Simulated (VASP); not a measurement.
## Tl2S under changes of volume

One of the cells (29.284 Å³/atom); the others are scaled copies at fixed shape and fractional positions:

```
Tl S
1.0
     4.07682    0.00000    0.00000
    -2.03841    3.53063    0.00000
     0.00000    0.00000    6.10349
Tl S
2 1
Direct
  0.66667 0.33333 0.27420
  0.33333 0.66667 0.72580
  0.00000 0.00000 0.00000
```

The cell comes from a database or a generator and needn't be the stable form of this composition.

| Quantity | Value |
| --- | --- |
| Program | VASP 6.6.1 |
| Functional | PBE |
| Potentials or basis | VASP PAW PBE potentials, release 64 (Tl_d, S) |
| Cutoff | 520 eV |
| k mesh | 8 × 8 × 5 |
| Occupations | fermi-dirac, width 0.05 eV |
| Spin | no spin polarisation |

```tsv
volume (Å³/atom)	energy over the lowest point (meV/atom)	pressure (GPa)	largest force (eV/Å)
26.987	80.92	6.5	0.488
27.561	59.33	5.4	0.374
28.136	41.50	4.4	0.264
29.284	?	?	?
29.858	6.33	2.0	0.024
30.432	0.00	1.4	0.103
```

Question: What does the run at 29.284 Å³/atom give?

Answer: Energy over the lowest point 15.23 meV/atom; pressure 2.8 GPa; largest force 0.063 eV/Å.

Worked out: A Birch-Murnaghan fit of order 3 (a polynomial in V^(-2/3)) to the other rows has no minimum within the range. It gives 15.22 meV/atom at 29.284 Å³/atom, against the run's 15.23, and -dE/dV = 2.8 GPa, against 2.8.

Energies are extrapolated to zero smearing.

Cost: 6 timed runs behind this (PBE equation of state; inputs of 3 atoms) took 1.7 to 2.4 min of wall time each (median 2 min), on one MPI rank of AMD EPYC 7R43 (Zen 3). Launch command: `mpirun -np 1 vasp_std > vasp.out`. The hosts were shared, so the times are rough.
